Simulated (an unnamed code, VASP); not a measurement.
# One calculation of RbIO3, two programs

```
Rb I O
1.0
     3.18773    1.84044    2.62211
    -3.18773    1.84044    2.62211
     0.00000   -3.68087    2.62211
Rb I O
1 1 3
Cartesian
  0.0000 0.0000 4.0562
  0.0000 0.0000 0.0083
  -1.8024 1.0406 1.7699
  0.0000 -2.0812 1.7699
  1.8024 1.0406 1.7699
```

The cell comes from a database or a generator and needn't be the stable form of this composition.

Alike in both runs: task single point; functional LDA; k mesh 6 × 6 × 6; occupations gaussian, width 0.05 eV; no spin polarisation.

|  | VASP | unnamed code |
| --- | --- | --- |
| version | VASP 6.6.1 | unnamed code |
| potentials or method | VASP PAW LDA potentials, release 64 (Rb_sv, I, O) | scalar-relativistic, plane waves, PAW |
| plane-wave cutoff (eV) | 520 | 420 |
| valence electrons in the cell | 34 | 44 |

|  | VASP | unnamed code | unnamed code less VASP |
| --- | --- | --- | --- |
| gap on the k mesh at the Fermi level (eV) | 2.73 | 2.76 | +0.031 |
| least direct gap on the mesh (eV) | 2.73 | 2.76 | +0.031 |
| pressure (GPa) | -2.5 | -2.1 | +0.39 |
| largest component of the traceless stress (GPa) | 0.01 | 0.17 | +0.163 |
| rms of the force components (eV/Å) | 0.131 | 0.170 | +0.0387 |

Atom by atom the forces differ by 0.043 eV/Å (rms over components). The two sets of potentials don't hold the same shells in valence.

Caveats: spin-orbit coupling is left out, which moves the levels of the heavy elements. A k mesh can miss the band edges. As with any semilocal functional, this LDA gap is likely too small.
